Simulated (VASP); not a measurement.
# VPt3 (Pm-3m) in VASP: single point with r2SCAN

Aim: the single point of VPt3 with r2SCAN.

All numbers are computed with VASP 6.6.1; they aren't measurements. Logs are shortened: lines on timing, memory, paths and dates and some standing lists are left out, and cuts for length are marked.

## Step 1: The cell of the first run

The structure is cubic, space group Pm-3m (No. 221). Conventional cell: a = 3.938 Å, b = 3.938 Å, c = 3.938 Å, α = 90.00°, β = 90.00°, γ = 90.00°. V (site symmetry m-3m) has 12 Pt at 2.78 Å within 3.7 Å. Within 3.7 Å of Pt (site symmetry 4/mmm) lie 4 V at 2.78 Å and 8 Pt at 2.78 Å.

## Step 2: Single point, r2SCAN, collinear spin (15.26 Å³/atom)

File POSCAR:

```
VPt3
1.0
    3.9377154072      0.0000000000      0.0000000000
    0.0000000000      3.9377154072      0.0000000000
    0.0000000000      0.0000000000      3.9377154072
V Pt
1 3
Direct
    0.0000000000      0.0000000000      0.0000000000
    0.0000000000      0.5000000000      0.5000000000
    0.5000000000      0.0000000000      0.5000000000
    0.5000000000      0.5000000000      0.0000000000
```

File INCAR.step1:

```
  PREC = Accurate
  ENCUT = 520
  ISMEAR = 0
  SIGMA = 0.1
  LREAL = F
  LASPH = T
  NELM = 150
  ISPIN = 2
  MAGMOM = 1.87 -0.14 -0.14 -0.14
  LMAXMIX = 4
  NBANDS = 34
  GGA = PE
  ALGO = Normal
  EDIFF = 1E-4
  LWAVE = T
  LCHARG = F
```

File INCAR.step2:

```
  PREC = Accurate
  ENCUT = 520
  EDIFF = 1E-6
  ISMEAR = 0
  SIGMA = 0.1
  LREAL = F
  LASPH = T
  NELM = 150
  ALGO = Normal
  ISIF = 2
  LWAVE = F
  LCHARG = F
  ISPIN = 2
  MAGMOM = 1.87 -0.14 -0.14 -0.14
  LORBIT = 11
  LMAXMIX = 4
  METAGGA = R2SCAN
  LMIXTAU = T
  NBANDS = 34
  ISTART = 1
```

File KPOINTS:

```
regular mesh
0
Gamma
  12 12 12
```

Potentials or basis: VASP PAW PBE potentials, release 64 (V_sv, Pt).

Started as:

```
$ cat potpaw_PBE.64/V_sv/POTCAR potpaw_PBE.64/Pt/POTCAR > POTCAR
$ cp INCAR.step1 INCAR
$ mpirun -np 1 vasp_std > vasp.out
$ cp INCAR.step2 INCAR
$ mpirun -np 1 vasp_std > vasp.out
```

OUTCAR:

```text
PREC = Accurate
   ENCUT = 520
   EDIFF = 1E-6
   ISMEAR = 0
   LREAL = F
   LASPH = T
   NELM = 150
   ISIF = 2
   ISPIN = 2
   LORBIT = 11
   METAGGA = R2SCAN
   ISTART = 1

 ion  position               nearest neighbor table
   1  0.000  0.000  0.000-   2 2.78   3 2.78   4 2.78   2 2.78   3 2.78   2 2.78   4 2.78   2 2.78
                             3 2.78   4 2.78   3 2.78   4 2.78
   2  0.000  0.500  0.500-   1 2.78   3 2.78   4 2.78   1 2.78   4 2.78   1 2.78   3 2.78   1 2.78
                             3 2.78   4 2.78   4 2.78   3 2.78
   3  0.500  0.000  0.500-   1 2.78   2 2.78   4 2.78   1 2.78   4 2.78   2 2.78   4 2.78   4 2.78
                             1 2.78   2 2.78   1 2.78   2 2.78
   4  0.500  0.500  0.000-   1 2.78   2 2.78   3 2.78   2 2.78   3 2.78   1 2.78   3 2.78   3 2.78
                             1 2.78   2 2.78   2 2.78   1 2.78

  LATTYP: Found a simple cubic cell.
 ALAT       =     3.9377154072

  Lattice vectors:

 A1 = (   3.9377154072,   0.0000000000,   0.0000000000)
 A2 = (   0.0000000000,   3.9377154072,   0.0000000000)
 A3 = (   0.0000000000,   0.0000000000,   3.9377154072)

Analysis of symmetry for initial positions (statically):
=====================================================================
 Subroutine PRICEL returns:
 Original cell was already a primitive cell.

 Routine SETGRP: Setting up the symmetry group for a
 simple cubic supercell.

 Subroutine GETGRP returns: Found 48 space group operations
 (whereof 48 operations were pure point group operations)
 out of a pool of 48 trial point group operations.

The static configuration has the point symmetry O_h .

Analysis of symmetry for dynamics (positions and initial velocities):
=====================================================================
 Subroutine PRICEL returns:
 Original cell was already a primitive cell.

 Routine SETGRP: Setting up the symmetry group for a
 simple cubic supercell.

 Subroutine GETGRP returns: Found 48 space group operations
 (whereof 48 operations were pure point group operations)
 out of a pool of 48 trial point group operations.

The dynamic configuration has the point symmetry O_h .

Analysis of structural, dynamic, and magnetic symmetry:
=====================================================================
 Subroutine PRICEL returns:
 Original cell was already a primitive cell.

 Routine SETGRP: Setting up the symmetry group for a
 simple cubic supercell.

 Subroutine GETGRP returns: Found 48 space group operations
 (whereof 48 operations were pure point group operations)
 out of a pool of 48 trial point group operations.

The overall configuration has the point symmetry O_h .

 Subroutine INISYM returns: Found 48 space group operations
 (whereof 48 operations are pure point group operations),
 and found     1 'primitive' translations

----------------------------------------------------------------------------------------

                                     Primitive cell

  volume of cell :      61.0567

  direct lattice vectors                    reciprocal lattice vectors
     3.937715407  0.000000000  0.000000000     0.253954361  0.000000000  0.000000000
     0.000000000  3.937715407  0.000000000     0.000000000  0.253954361  0.000000000
     0.000000000  0.000000000  3.937715407     0.000000000  0.000000000  0.253954361

  length of vectors
     3.937715407  3.937715407  3.937715407     0.253954361  0.253954361  0.253954361

  position of ions in fractional coordinates (direct lattice)
     0.000000000  0.000000000  0.000000000
     0.000000000  0.500000000  0.500000000
     0.500000000  0.000000000  0.500000000
     0.500000000  0.500000000  0.000000000

  ion indices of the primitive-cell ions
   primitive index   ion index
                 1           1
                 2           2
                 3           3
                 4           4

----------------------------------------------------------------------------------------

 KPOINTS: regular mesh

Automatic generation of k-mesh.
 Grid dimensions read from file:
 generate k-points for:   12   12   12

 Generating k-lattice:

  Cartesian coordinates                     Fractional coordinates (reciprocal lattice)
     0.021162863  0.000000000  0.000000000     0.083333333  0.000000000  0.000000000
     0.000000000  0.021162863  0.000000000     0.000000000  0.083333333  0.000000000
     0.000000000  0.000000000  0.021162863     0.000000000  0.000000000  0.083333333

  Length of vectors
     0.021162863  0.021162863  0.021162863

  Shift w.r.t. Gamma in fractional coordinates (k-lattice)
     0.000000000  0.000000000  0.000000000

 Subroutine IBZKPT returns following result:
 ===========================================

 Found     84 irreducible k-points:

 Following reciprocal coordinates:
            Coordinates               Weight
  0.000000  0.000000  0.000000      1.000000
  0.083333  0.000000  0.000000      6.000000
  0.166667  0.000000  0.000000      6.000000
  0.250000  0.000000  0.000000      6.000000
  0.333333  0.000000  0.000000      6.000000
  0.416667  0.000000  0.000000      6.000000
[... 16 lines left out ...]
  0.333333  0.333333  0.000000     12.000000
  0.416667  0.333333  0.000000     24.000000
 [... further k-points ...]
   k-points           NKPTS =     84   k-points in BZ     NKDIM =     84   number of bands    NBANDS=     34
   number of dos      NEDOS =    301   number of ions     NIONS =      4
   total plane-waves  NPLWV =  27000
   dimension x,y,z NGX =    30 NGY =   30 NGZ =   30
   dimension x,y,z NGXF=    60 NGYF=   60 NGZF=   60
   ions per type =               1   3
   NGX,Y,Z   is equivalent  to a cutoff of  12.67, 12.67, 12.67 a.u.
   NGXF,Y,Z  is equivalent  to a cutoff of  25.33, 25.33, 25.33 a.u.
 SYSTEM =  unknown system
   PREC   = accura    normal or accurate (medium, high low for compatibility)
   ISTART =      1    job   : 0-new  1-cont  2-samecut
   ICHARG =      0    charge: 1-file 2-atom 10-const
   ISPIN  =      2    spin polarized calculation?
   LNONCOLLINEAR =      F non collinear calculations
   LSORBIT =      F    spin-orbit coupling
   LASPH  =      T    aspherical Exc in radial PAW
   ENCUT  =  520.0 eV  38.22 Ry    6.18 a.u.   7.32  7.32  7.32*2*pi/ulx,y,z
   NELM   =    150;   NELMIN=  2; NELMDL=  0     # of ELM steps
   EDIFF  = 0.1E-05   stopping-criterion for ELM
   LREAL  =      F    real-space projection
   EDIFFG = 0.1E-04   stopping-criterion for IOM
   NSW    =      0    number of steps for IOM
   IBRION =     -1    ionic relax: 0-MD 1-quasi-New 2-CG
   NFREE  =      0    steps in history (QN), initial steepest desc. (CG)
   ISIF   =      2    stress and relaxation
   ISYM   =      2    0-nonsym 1-usesym 2-fastsym
   POTIM  = 0.5000    time-step for ionic-motion
   TEBEG  =    0.0;   TEEND  =   0.0 temperature during run
   PSTRESS=    0.0 pullay stress
   NELECT =      43.0000    total number of electrons
   NUPDOWN=      -1.0000    fix difference up-down
   EMIN   =  10.00;   EMAX   =-10.00  energy-range for DOS
   EFERMI =   0.00;   METHOD = LEGACY
   ISMEAR =     0;   SIGMA  =   0.10  broadening in eV -4-tet -1-fermi 0-gaus
   EFERMI_NEDOS =   21; number of points for ismear=-14 and -15
   IALGO  =     38    algorithm
   IMIX   =      4    mixing-type and parameters
     AMIX     =   0.40;   BMIX     =  1.00
     AMIX_MAG =   1.60;   BMIX_MAG =  1.00
  volume/ion in A,a.u.               =      15.26       103.01
  Fermi-wavevector in a.u.,A,eV,Ry     =   1.456532  2.752446 28.864557  2.121485
  Thomas-Fermi vector in A             =   2.573439
   LORBIT       =     11    0 simple, 1 ext, 2 COOP (PROOUT), +10 PAW based schemes
   METAGGA = R2SCAN    functional components
   LHFCALC =     F    Hartree Fock is set to
   AEXX    =    0.0000 exact exchange contribution
   IVDW    =     0    specifies the selected vdW correction
   LEPSILON=     F    determine dielectric tensor
   LRPA    =     F    only Hartree local field effects (RPA)
 spin polarized calculation
 Gauss-broadening in eV      SIGMA  =   0.10
  energy-cutoff  :      520.00
  volume of cell :       61.06
 maximum number of plane-waves:      1671
 NGX is ok and might be reduce to    30
   NGX = 15   NGY = 15   NGZ = 15

 number of electron      43.0000028 magnetization       1.4175542

 Free energy of the ion-electron system (eV)
  ---------------------------------------------------
  ext. energy  EPLUGINS =         0.00000000
  ---------------------------------------------------
  free energy    TOTEN  =      -170.71413517 eV

  energy without entropy =     -170.69465097  energy(sigma->0) =     -170.70439307

 E-fermi :  10.4319     XC(G=0): -14.2271

 val. band max:       10.4301270209   @ k =   0.3333   0.1667   0.1667
 cond. band min:      10.4322143277   @ k =   0.3333   0.0833   0.0000
 fundamental gap:      0.0020873068
 Fermi energy:        10.4319018333

 spin component 1

 k-point     1 :       0.0000    0.0000    0.0000
  band No.  band energies     occupation
      1     -57.6488      1.00000
      2     -30.3787      1.00000
      3     -30.3786      1.00000
      4     -30.3786      1.00000
      5       0.4954      1.00000
      6       3.4180      1.00000
[... 853 lines left out ...]
     32      22.0890      0.00000
     33      22.6570      0.00000

 [... further k-points ...]

 spin component 2

 k-point     1 :       0.0000    0.0000    0.0000
  band No.  band energies     occupation
      1     -55.4395      1.00000
      2     -28.1519      1.00000
      3     -28.1519      1.00000
      4     -28.1519      1.00000
      5       0.5588      1.00000
      6       3.4143      1.00000
[... 853 lines left out ...]
     32      22.3278      0.00000
     33      22.9389      0.00000

 [... further k-points ...]

 [bands above 33 left out]

------------------------ aborting loop because EDIFF is reached ----------------------------------------

  FORCE on cell =-STRESS in cart. coord.  units (eV):
  Direction    XX          YY          ZZ          XY          YZ          ZX
  --------------------------------------------------------------------------------------
  -------------------------------------------------------------------------------------
  Total       -2.4254019     -2.4254019     -2.4254019     -0.0000000      0.0000000     -0.0000000
  in kB      -63.6445653    -63.6445653    -63.6445653     -0.0000000      0.0000000     -0.0000000
  external PRESSURE =     -63.6445653 kB  Pullay stress =       0.0000000 kB

 VOLUME and BASIS-vectors are now :
 -----------------------------------------------------------------------------
  energy-cutoff  :      520.00
  volume of cell :       61.06
      direct lattice vectors                 reciprocal lattice vectors
     3.937715407  0.000000000  0.000000000     0.253954361  0.000000000  0.000000000
     0.000000000  3.937715407  0.000000000     0.000000000  0.253954361  0.000000000
     0.000000000  0.000000000  3.937715407     0.000000000  0.000000000  0.253954361

 POSITION                                       TOTAL-FORCE (eV/Angst)
 -----------------------------------------------------------------------------------
      0.00000      0.00000      0.00000         0.000000      0.000000      0.000000
      0.00000      1.96886      1.96886         0.000000      0.000000      0.000000
      1.96886      0.00000      1.96886         0.000000      0.000000      0.000000
      1.96886      1.96886      0.00000         0.000000      0.000000      0.000000
 -----------------------------------------------------------------------------------
    total drift:                                0.000000      0.000000     -0.000000

  FREE ENERGIE OF THE ION-ELECTRON SYSTEM (eV)
  ---------------------------------------------------
  free  energy   TOTEN  =      -170.7141351713 eV

  energy  without entropy=     -170.6946509715  energy(sigma->0) =     -170.70439307

 total charge

# of ion       s       p       d       tot
------------------------------------------
    1        2.237   6.163   2.892  11.293
    2        0.680   0.623   8.029   9.332
    3        0.680   0.623   8.029   9.332
    4        0.680   0.623   8.029   9.332
--------------------------------------------------
tot          4.277   8.033  26.978  39.288

 magnetization (x)

# of ion       s       p       d       tot
------------------------------------------
    1        0.023   0.021   1.714   1.758
    2       -0.013  -0.003  -0.144  -0.160
    3       -0.013  -0.003  -0.144  -0.160
    4       -0.013  -0.003  -0.144  -0.160
--------------------------------------------------
tot         -0.016   0.014   1.281   1.279
```

Run time: 27 min. Hardware: 1 thread of Oxide Virtual Turin-like, shared host; peak memory 0.35 GiB.

Results:

```
Free energy                                           : -170.7141 eV
Pressure                                              : -6.4 GPa
Net moment                                            : 1.42 μB per cell
Site moments                                          : V +1.76; Pt -0.16 μB
Valence electrons inside the program's atomic spheres : V 11.29; Pt 9.33
```

Caveat: the cell stands under tension; the PAW data sets were made with another functional, which shifts forces and pressure a little; spin-orbit coupling is left out, which moves the levels of the heavy elements.
